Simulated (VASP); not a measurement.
# KNaCl2 (R-3m) in VASP: further runs, part 3 of 3

VASP 6.6.1.

### 4 Single point, PBEsol (c/a of the conventional cell at fixed volume 5.2993)

INCAR reads:

```
PREC = Accurate
ENCUT = 520
EDIFF = 1E-6
ISMEAR = -1
SIGMA = 0.35
LREAL = F
LASPH = T
NELM = 80
ALGO = Normal
ISIF = 2
LWAVE = F
LCHARG = F
GGA = PS
NBANDS = 23
```

KPOINTS reads:

```
Automatic mesh
0
Gamma
  6 6 6
```

POSCAR reads:

```
KNaCl2
1.0
    2.0403755157      1.1780113533      7.2083746469
   -2.0403755157      1.1780113533      7.2083746469
    0.0000000000     -2.3560227065      7.2083746469
K Na Cl
1 1 2
Direct
    0.5000000000      0.5000000000      0.5000000000
    0.0000000000      0.0000000000      0.0000000000
    0.7292036696      0.7292036696      0.7292036696
    0.2707963304      0.2707963304      0.2707963304
```

Potentials or basis: VASP PAW PBE potentials, release 64 (K_sv, Na_pv, Cl).

Started as:

```sh
> cat potpaw_PBE.64/K_sv/POTCAR potpaw_PBE.64/Na_pv/POTCAR potpaw_PBE.64/Cl/POTCAR > POTCAR
> mpirun -np 1 vasp_std > vasp.out
```

OUTCAR:

```text
PREC = Accurate
   ENCUT = 520
   EDIFF = 1E-6
   ISMEAR = -1
   LREAL = F
   LASPH = T
   NELM = 80
   ISIF = 2
   GGA = PS

 ion  position               nearest neighbor table
   1  0.500  0.500  0.500-
   2  0.000  0.000  0.000-   3 2.72   3 2.72   4 2.72   4 2.72   3 2.72   4 2.72
   3  0.729  0.729  0.729-   2 2.72   2 2.72   2 2.72
   4  0.271  0.271  0.271-   2 2.72   2 2.72   2 2.72

  LATTYP: Found a trigonal (rhomboedric) cell.
 ALAT       =     7.5836342240
 COS(alpha) =     0.8552243755

  Lattice vectors:

 A1 = (   2.0403755157,   1.1780113533,   7.2083746469)
 A2 = (  -2.0403755157,   1.1780113533,   7.2083746469)
 A3 = (   0.0000000000,  -2.3560227065,   7.2083746469)

Analysis of symmetry for initial positions (statically):
=====================================================================
 Subroutine PRICEL returns:
 Original cell was already a primitive cell.

 Routine SETGRP: Setting up the symmetry group for a
 trigonal (rhombohedral) supercell.

 Subroutine GETGRP returns: Found 12 space group operations
 (whereof 12 operations were pure point group operations)
 out of a pool of 12 trial point group operations.

The static configuration has the point symmetry D_3d.

Analysis of symmetry for dynamics (positions and initial velocities):
=====================================================================
 Subroutine PRICEL returns:
 Original cell was already a primitive cell.

 Routine SETGRP: Setting up the symmetry group for a
 trigonal (rhombohedral) supercell.

 Subroutine GETGRP returns: Found 12 space group operations
 (whereof 12 operations were pure point group operations)
 out of a pool of 12 trial point group operations.

The dynamic configuration has the point symmetry D_3d.

 Subroutine INISYM returns: Found 12 space group operations
 (whereof 12 operations are pure point group operations),
 and found     1 'primitive' translations

----------------------------------------------------------------------------------------

                                     Primitive cell

  volume of cell :     103.9557

  direct lattice vectors                    reciprocal lattice vectors
     2.040375516  1.178011353  7.208374647     0.245052931  0.141481376  0.046242510
    -2.040375516  1.178011353  7.208374647    -0.245052931  0.141481376  0.046242510
     0.000000000 -2.356022707  7.208374647     0.000000000 -0.282962751  0.046242510

  length of vectors
     7.583634224  7.583634224  7.583634224     0.286716390  0.286716390  0.286716390

  position of ions in fractional coordinates (direct lattice)
     0.500000000  0.500000000  0.500000000
     0.000000000  0.000000000  0.000000000
     0.729203670  0.729203670  0.729203670
     0.270796330  0.270796330  0.270796330

  ion indices of the primitive-cell ions
   primitive index   ion index
                 1           1
                 2           2
                 3           3
                 4           4

----------------------------------------------------------------------------------------

 KPOINTS: Automatic mesh

Automatic generation of k-mesh.
 Grid dimensions read from file:
 generate k-points for:    6    6    6

 Generating k-lattice:

  Cartesian coordinates                     Fractional coordinates (reciprocal lattice)
     0.040842155  0.023580229  0.007707085     0.166666667  0.000000000  0.000000000
    -0.040842155  0.023580229  0.007707085     0.000000000  0.166666667  0.000000000
     0.000000000 -0.047160459  0.007707085     0.000000000  0.000000000  0.166666667

  Length of vectors
     0.047786065  0.047786065  0.047786065

  Shift w.r.t. Gamma in fractional coordinates (k-lattice)
     0.000000000  0.000000000  0.000000000

 Subroutine IBZKPT returns following result:
 ===========================================

 Found     32 irreducible k-points:

 Following reciprocal coordinates:
            Coordinates               Weight
  0.000000  0.000000  0.000000      1.000000
  0.166667  0.000000  0.000000      6.000000
  0.333333  0.000000  0.000000      6.000000
  0.500000  0.000000  0.000000      3.000000
  0.166667  0.166667  0.000000      6.000000
  0.333333  0.166667  0.000000     12.000000
[... 16 lines left out ...]
  0.500000  0.500000  0.166667      6.000000
 -0.333333  0.500000  0.166667     12.000000
 [... further k-points ...]
   k-points           NKPTS =     32   k-points in BZ     NKDIM =     32   number of bands    NBANDS=     23
   number of dos      NEDOS =    301   number of ions     NIONS =      4
   total plane-waves  NPLWV = 175616
   dimension x,y,z NGX =    56 NGY =   56 NGZ =   56
   dimension x,y,z NGXF=   112 NGYF=  112 NGZF=  112
   ions per type =               1   1   2
   NGX,Y,Z   is equivalent  to a cutoff of  12.28, 12.28, 12.28 a.u.
   NGXF,Y,Z  is equivalent  to a cutoff of  24.55, 24.55, 24.55 a.u.
 SYSTEM =  unknown system
   PREC   = accura    normal or accurate (medium, high low for compatibility)
   ISTART =      0    job   : 0-new  1-cont  2-samecut
   ICHARG =      2    charge: 1-file 2-atom 10-const
   ISPIN  =      1    spin polarized calculation?
   LNONCOLLINEAR =      F non collinear calculations
   LSORBIT =      F    spin-orbit coupling
   LASPH  =      T    aspherical Exc in radial PAW
   ENCUT  =  520.0 eV  38.22 Ry    6.18 a.u.  14.10 14.10 14.10*2*pi/ulx,y,z
   NELM   =     80;   NELMIN=  2; NELMDL= -5     # of ELM steps
   EDIFF  = 0.1E-05   stopping-criterion for ELM
   LREAL  =      F    real-space projection
   EDIFFG = 0.1E-04   stopping-criterion for IOM
   NSW    =      0    number of steps for IOM
   IBRION =     -1    ionic relax: 0-MD 1-quasi-New 2-CG
   NFREE  =      0    steps in history (QN), initial steepest desc. (CG)
   ISIF   =      2    stress and relaxation
   ISYM   =      2    0-nonsym 1-usesym 2-fastsym
   POTIM  = 0.5000    time-step for ionic-motion
   TEBEG  =    0.0;   TEEND  =   0.0 temperature during run
   PSTRESS=    0.0 pullay stress
   NELECT =      30.0000    total number of electrons
   NUPDOWN=      -1.0000    fix difference up-down
   EMIN   =  10.00;   EMAX   =-10.00  energy-range for DOS
   EFERMI =   0.00;   METHOD = LEGACY
   ISMEAR =    -1;   SIGMA  =   0.35  broadening in eV -4-tet -1-fermi 0-gaus
   EFERMI_NEDOS =   21; number of points for ismear=-14 and -15
   IALGO  =     38    algorithm
   IMIX   =      4    mixing-type and parameters
     AMIX     =   0.40;   BMIX     =  1.00
     AMIX_MAG =   1.60;   BMIX_MAG =  1.00
  volume/ion in A,a.u.               =      25.99       175.38
  Fermi-wavevector in a.u.,A,eV,Ry     =   1.081847  2.044394 15.924163  1.170393
  Thomas-Fermi vector in A             =   2.217874
   LORBIT       =      0    0 simple, 1 ext, 2 COOP (PROOUT), +10 PAW based schemes
   GGA     = PS    functional components
   LHFCALC =     F    Hartree Fock is set to
   AEXX    =    0.0000 exact exchange contribution
   IVDW    =     0    specifies the selected vdW correction
   LEPSILON=     F    determine dielectric tensor
   LRPA    =     F    only Hartree local field effects (RPA)
 non-spin polarized calculation
  energy-cutoff  :      520.00
  volume of cell :      103.96
 maximum number of plane-waves:      2823
   NGX = 29   NGY = 29   NGZ = 29

 number of electron      30.0000006 magnetization

 Free energy of the ion-electron system (eV)
  ---------------------------------------------------
  ext. energy  EPLUGINS =         0.00000000
  ---------------------------------------------------
  free energy    TOTEN  =       -13.69231835 eV

  energy without entropy =      -13.68710182  energy(sigma->0) =      -13.68971008

 E-fermi :   1.9001     XC(G=0):  -8.1154

 val. band max:       -0.9508031269   @ k =   0.0000   0.0000   0.0000
 cond. band min:       3.4464218925   @ k =   0.0000   0.0000   0.0000
 fundamental gap:      4.3972250194
 Fermi energy:         1.9000529870

 k-point     1 :       0.0000    0.0000    0.0000
  band No.  band energies     occupation
      1     -28.9683      2.00000
      2     -21.2847      2.00000
      3     -21.2460      2.00000
      4     -21.2460      2.00000
      5     -13.5563      2.00000
      6     -13.3836      2.00000
[... 613 lines left out ...]
     22       9.2189      0.00000
     23       9.6586      0.00000

 [... further k-points ...]

------------------------ aborting loop because EDIFF is reached ----------------------------------------

  FORCE on cell =-STRESS in cart. coord.  units (eV):
  Direction    XX          YY          ZZ          XY          YZ          ZX
  --------------------------------------------------------------------------------------
  -------------------------------------------------------------------------------------
  Total        0.7554043      0.7554043     -0.9597927      0.0000000     -0.0000000      0.0000000
  in kB       11.6423816     11.6423816    -14.7924411      0.0000000     -0.0000000      0.0000000
  external PRESSURE =       2.8307741 kB  Pullay stress =       0.0000000 kB

 VOLUME and BASIS-vectors are now :
 -----------------------------------------------------------------------------
  energy-cutoff  :      520.00
  volume of cell :      103.96
      direct lattice vectors                 reciprocal lattice vectors
     2.040375516  1.178011353  7.208374647     0.245052931  0.141481376  0.046242510
    -2.040375516  1.178011353  7.208374647    -0.245052931  0.141481376  0.046242510
     0.000000000 -2.356022707  7.208374647     0.000000000 -0.282962751  0.046242510

 POSITION                                       TOTAL-FORCE (eV/Angst)
 -----------------------------------------------------------------------------------
      0.00000      0.00000     10.81256         0.000000      0.000000     -0.000000
      0.00000      0.00000      0.00000         0.000000     -0.000000     -0.000000
      0.00000      0.00000     15.76912         0.000000      0.000000      0.945030
      0.00000      0.00000      5.85600         0.000000     -0.000000     -0.945030
 -----------------------------------------------------------------------------------
    total drift:                               -0.000000     -0.000000     -0.000000

  FREE ENERGIE OF THE ION-ELECTRON SYSTEM (eV)
  ---------------------------------------------------
  free  energy   TOTEN  =       -13.6923183474 eV

  energy  without entropy=      -13.6871018214  energy(sigma->0) =      -13.68971008
```

OSZICAR:

```text
N       E                     dE             d eps       ncg     rms          rms(c)
DAV:   1     0.252097158438E+03    0.25210E+03   -0.13957E+04  1496   0.123E+03
DAV:   2     0.106434215478E+02   -0.24145E+03   -0.22641E+03  1571   0.332E+02
DAV:   3    -0.133305629658E+02   -0.23974E+02   -0.23777E+02  2203   0.987E+01
DAV:   4    -0.142217628855E+02   -0.89120E+00   -0.88932E+00  2405   0.165E+01
DAV:   5    -0.142362168489E+02   -0.14454E-01   -0.14453E-01  2070   0.162E+00    0.346E+00
DAV:   6    -0.137540115628E+02    0.48221E+00   -0.80095E-01  1935   0.438E+00    0.276E+00
DAV:   7    -0.136876753907E+02    0.66336E-01   -0.22169E-01  2151   0.225E+00    0.182E+00
DAV:   8    -0.136909223389E+02   -0.32469E-02   -0.43553E-02  2164   0.132E+00    0.358E-01
DAV:   9    -0.136912534035E+02   -0.33106E-03   -0.50955E-03  2183   0.389E-01    0.164E-01
DAV:  10    -0.136921055207E+02   -0.85212E-03   -0.86625E-04  1759   0.166E-01    0.471E-02
DAV:  11    -0.136922868617E+02   -0.18134E-03   -0.27230E-04  2057   0.953E-02    0.236E-02
DAV:  12    -0.136923139483E+02   -0.27087E-04   -0.52764E-05  1912   0.386E-02    0.968E-03
DAV:  13    -0.136923182135E+02   -0.42652E-05   -0.83175E-06  1787   0.162E-02    0.278E-03
DAV:  14    -0.136923183474E+02   -0.13387E-06   -0.68390E-07  1783   0.466E-03
   1 F= -.13692318E+02 E0= -.13689710E+02  d E =-.521653E-02
```

stdout:

```text
POSCAR found type information on POSCAR K NaCl
 POSCAR found :  3 types and       4 ions
 scaLAPACK will be used
 -----------------------------------------------------------------------------
|                                                                             |
|                                                                             |
|     You enforced a specific xc type in the INCAR file but a different       |
|     I HOPE YOU KNOW WHAT YOU ARE DOING!                                     |
|                                                                             |
 -----------------------------------------------------------------------------

 LDA part: xc-table for (Slater+PW92), standard interpolation
 POSCAR, INCAR and KPOINTS ok, starting setup
 FFT: planning ... GRIDC
 FFT: planning ... GRID_SOFT
 FFT: planning ... GRID
 WAVECAR not read
 entering main loop
```

Run time: 4.5 min. Hardware: 1 thread of AMD EPYC 7R43 (Zen 3), shared host; peak memory 0.41 GiB.

What came out:

```
Free energy            : -13.6923 eV
Pressure               : 0.3 GPa
Largest force          : 0.945 eV/Å
Band gap on the k mesh : 4.40 eV, direct
```

Forces in eV/Å, atoms in the order of the input:
```
K    0.000  0.000  0.000
Na   0.000  0.000  0.000
Cl   0.000  0.000  0.945
Cl   0.000  0.000 -0.945
```

Stress tensor (GPa, compression positive):
```
 1.16  0.00  0.00
 0.00  1.16  0.00
 0.00  0.00 -1.48
```

Levels at points of the mesh, in eV from the valence-band top:
```
           k point  band 12  band 13  band 14  band 15  band 16  band 17  band 18  band 19
(0.00, 0.00, 0.00)    -0.38    -0.11     0.00     0.00     4.40     7.13     7.19     8.50
(0.50, 0.00, 0.00)    -0.69    -0.68    -0.37    -0.20     6.35     7.55     7.71     8.62
(0.50, 0.50, 0.00)    -0.64    -0.47    -0.41    -0.26     6.04     6.92     7.59     9.17
(0.50, 0.50, 0.50)    -0.33    -0.33    -0.06    -0.06     5.30     6.42     6.95     8.69
```

Caveat: the PAW data sets were made with another functional, which shifts forces and pressure a little.
